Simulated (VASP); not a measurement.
# YRh (Pm-3m) in VASP: a series of runs, part 2 of 2

VASP 6.6.1. Earlier steps stand in the parts before.

### 3 Single point, r2SCAN

This run uses another cell than the first one, of 20.54 Å³/atom, 1.030 times its volume.

Contents of POSCAR:

```
YRh
1.0
    3.4504392310      0.0000000000      0.0000000000
    0.0000000000      3.4504392310      0.0000000000
    0.0000000000      0.0000000000      3.4504392310
Y Rh
1 1
Direct
    0.5000000000      0.5000000000      0.5000000000
    0.0000000000      0.0000000000      0.0000000000
```

Contents of INCAR.step1:

```
SYSTEM = YRh
ALGO = Normal
EDIFF = 1E-4
ENCUT = 520
GGA = PE
ISMEAR = 0
LASPH = .TRUE.
LCHARG = .FALSE.
LREAL = .FALSE.
LWAVE = .TRUE.
NBANDS = 20
NELM = 100
PREC = Accurate
SIGMA = 0.1
```

Contents of INCAR.step2:

```
SYSTEM = YRh
ALGO = Normal
EDIFF = 1E-6
ENCUT = 520
ISIF = 2
ISMEAR = 0
ISTART = 1
LASPH = .TRUE.
LCHARG = .FALSE.
LMIXTAU = .TRUE.
LREAL = .FALSE.
LWAVE = .FALSE.
METAGGA = R2SCAN
NBANDS = 20
NELM = 100
PREC = Accurate
SIGMA = 0.1
```

Contents of KPOINTS:

```
k-points
0
G
  12 12 12
  0 0 0
```

Potentials or basis: VASP PAW PBE potentials, release 64 (Y_sv, Rh_pv).

Started as:

```console
$ cat potpaw_PBE.64/Y_sv/POTCAR potpaw_PBE.64/Rh_pv/POTCAR > POTCAR
$ cp INCAR.step1 INCAR
$ mpirun -np 1 vasp_std > vasp.out
$ cp INCAR.step2 INCAR
$ mpirun -np 1 vasp_std > vasp.out
```

OUTCAR:

```text
SYSTEM = YRh
   EDIFF = 1E-6
   ENCUT = 520
   ISIF = 2
   ISMEAR = 0
   ISTART = 1
   LASPH = .TRUE.
   LREAL = .FALSE.
   METAGGA = R2SCAN
   NELM = 100
   PREC = Accurate

 ion  position               nearest neighbor table
   1  0.500  0.500  0.500-   2 2.99   2 2.99   2 2.99   2 2.99   2 2.99   2 2.99   2 2.99   2 2.99

   2  0.000  0.000  0.000-   1 2.99   1 2.99   1 2.99   1 2.99   1 2.99   1 2.99   1 2.99   1 2.99

  LATTYP: Found a simple cubic cell.
 ALAT       =     3.4504392310

  Lattice vectors:

 A1 = (   3.4504392310,   0.0000000000,   0.0000000000)
 A2 = (   0.0000000000,   3.4504392310,   0.0000000000)
 A3 = (   0.0000000000,   0.0000000000,   3.4504392310)

Analysis of symmetry for initial positions (statically):
=====================================================================
 Subroutine PRICEL returns:
 Original cell was already a primitive cell.

 Routine SETGRP: Setting up the symmetry group for a
 simple cubic supercell.

 Subroutine GETGRP returns: Found 48 space group operations
 (whereof 48 operations were pure point group operations)
 out of a pool of 48 trial point group operations.

[... 155 lines left out ...]
 Free energy of the ion-electron system (eV)
  ---------------------------------------------------
  ext. energy  EPLUGINS =         0.00000000
  ---------------------------------------------------
  free energy    TOTEN  =       -46.20085571 eV

  energy without entropy =      -46.19411351  energy(sigma->0) =      -46.19748461

 E-fermi :   6.3938     XC(G=0): -12.3196

 val. band max:        6.3826225727   @ k =   0.5000   0.2500   0.2500
 cond. band min:       6.3941755053   @ k =   0.5000   0.3333   0.1667
 fundamental gap:      0.0115529325
 Fermi energy:         6.3937800118

 k-point     1 :       0.0000    0.0000    0.0000
  band No.  band energies     occupation
      1     -40.9302      2.00000
      2     -40.9302      2.00000
      3     -40.9302      2.00000
      4     -37.4339      2.00000
      5     -16.5904      2.00000
      6     -16.5904      2.00000
[... 541 lines left out ...]
     19      13.1830      0.00000
     20      16.9451      0.00000

 [... further k-points ...]
[... 5 lines left out ...]
  --------------------------------------------------------------------------------------
  -------------------------------------------------------------------------------------
  Total       -0.7773316     -0.7773316     -0.7773316      0.0000000      0.0000000      0.0000000
  in kB      -30.3175257    -30.3175257    -30.3175257      0.0000000      0.0000000      0.0000000
  external PRESSURE =     -30.3175257 kB  Pullay stress =       0.0000000 kB

 VOLUME and BASIS-vectors are now :
 -----------------------------------------------------------------------------
  energy-cutoff  :      520.00
  volume of cell :       41.08
      direct lattice vectors                 reciprocal lattice vectors
     3.450439231  0.000000000  0.000000000     0.289818175  0.000000000  0.000000000
     0.000000000  3.450439231  0.000000000     0.000000000  0.289818175  0.000000000
     0.000000000  0.000000000  3.450439231     0.000000000  0.000000000  0.289818175

 POSITION                                       TOTAL-FORCE (eV/Angst)
 -----------------------------------------------------------------------------------
      1.72522      1.72522      1.72522         0.000000      0.000000      0.000000
      0.00000      0.00000      0.00000         0.000000      0.000000      0.000000
 -----------------------------------------------------------------------------------
    total drift:                               -0.000000      0.000000      0.000000

  FREE ENERGIE OF THE ION-ELECTRON SYSTEM (eV)
  ---------------------------------------------------
  free  energy   TOTEN  =       -46.2008557051 eV

  energy  without entropy=      -46.1941135066  energy(sigma->0) =      -46.19748461
```

OSZICAR.step1:

```text
N       E                     dE             d eps       ncg     rms          rms(c)
DAV:   1     0.199827904718E+03    0.19983E+03   -0.14934E+04  3360   0.133E+03
DAV:   2    -0.792216781761E+01   -0.20775E+03   -0.20279E+03  3712   0.370E+02
DAV:   3    -0.157186109998E+02   -0.77964E+01   -0.77145E+01  5392   0.617E+01
DAV:   4    -0.158953181894E+02   -0.17671E+00   -0.17624E+00  4068   0.672E+00
DAV:   5    -0.158985528529E+02   -0.32347E-02   -0.32345E-02  4384   0.751E-01    0.328E+01
DAV:   6    -0.154541094259E+02    0.44444E+00   -0.57618E-01  3908   0.479E+00    0.226E+01
DAV:   7    -0.155242827558E+02   -0.70173E-01   -0.22261E+00  4136   0.106E+01    0.500E+00
DAV:   8    -0.153791980481E+02    0.14508E+00   -0.14348E+00  3816   0.622E+00    0.260E+00
DAV:   9    -0.153588308537E+02    0.20367E-01   -0.13095E-01  3688   0.180E+00    0.248E-01
DAV:  10    -0.153585966956E+02    0.23416E-03   -0.67588E-03  3804   0.481E-01    0.179E-01
DAV:  11    -0.153584972051E+02    0.99490E-04   -0.50115E-04  3112   0.134E-01
   1 F= -.15358497E+02 E0= -.15354947E+02  d E =-.710134E-02
```

Run time: 2.3 min. Hardware: 1 thread of Intel Xeon Platinum 8488C (Sapphire Rapids), shared host; peak memory 0.23 GiB.

What came out:

```
Free energy            : -46.2009 eV
Pressure               : -3.0 GPa
Band gap on the k mesh : none (metal or under the smearing width)
```

Caveat: the PAW data sets were made with another functional, which shifts forces and pressure a little.
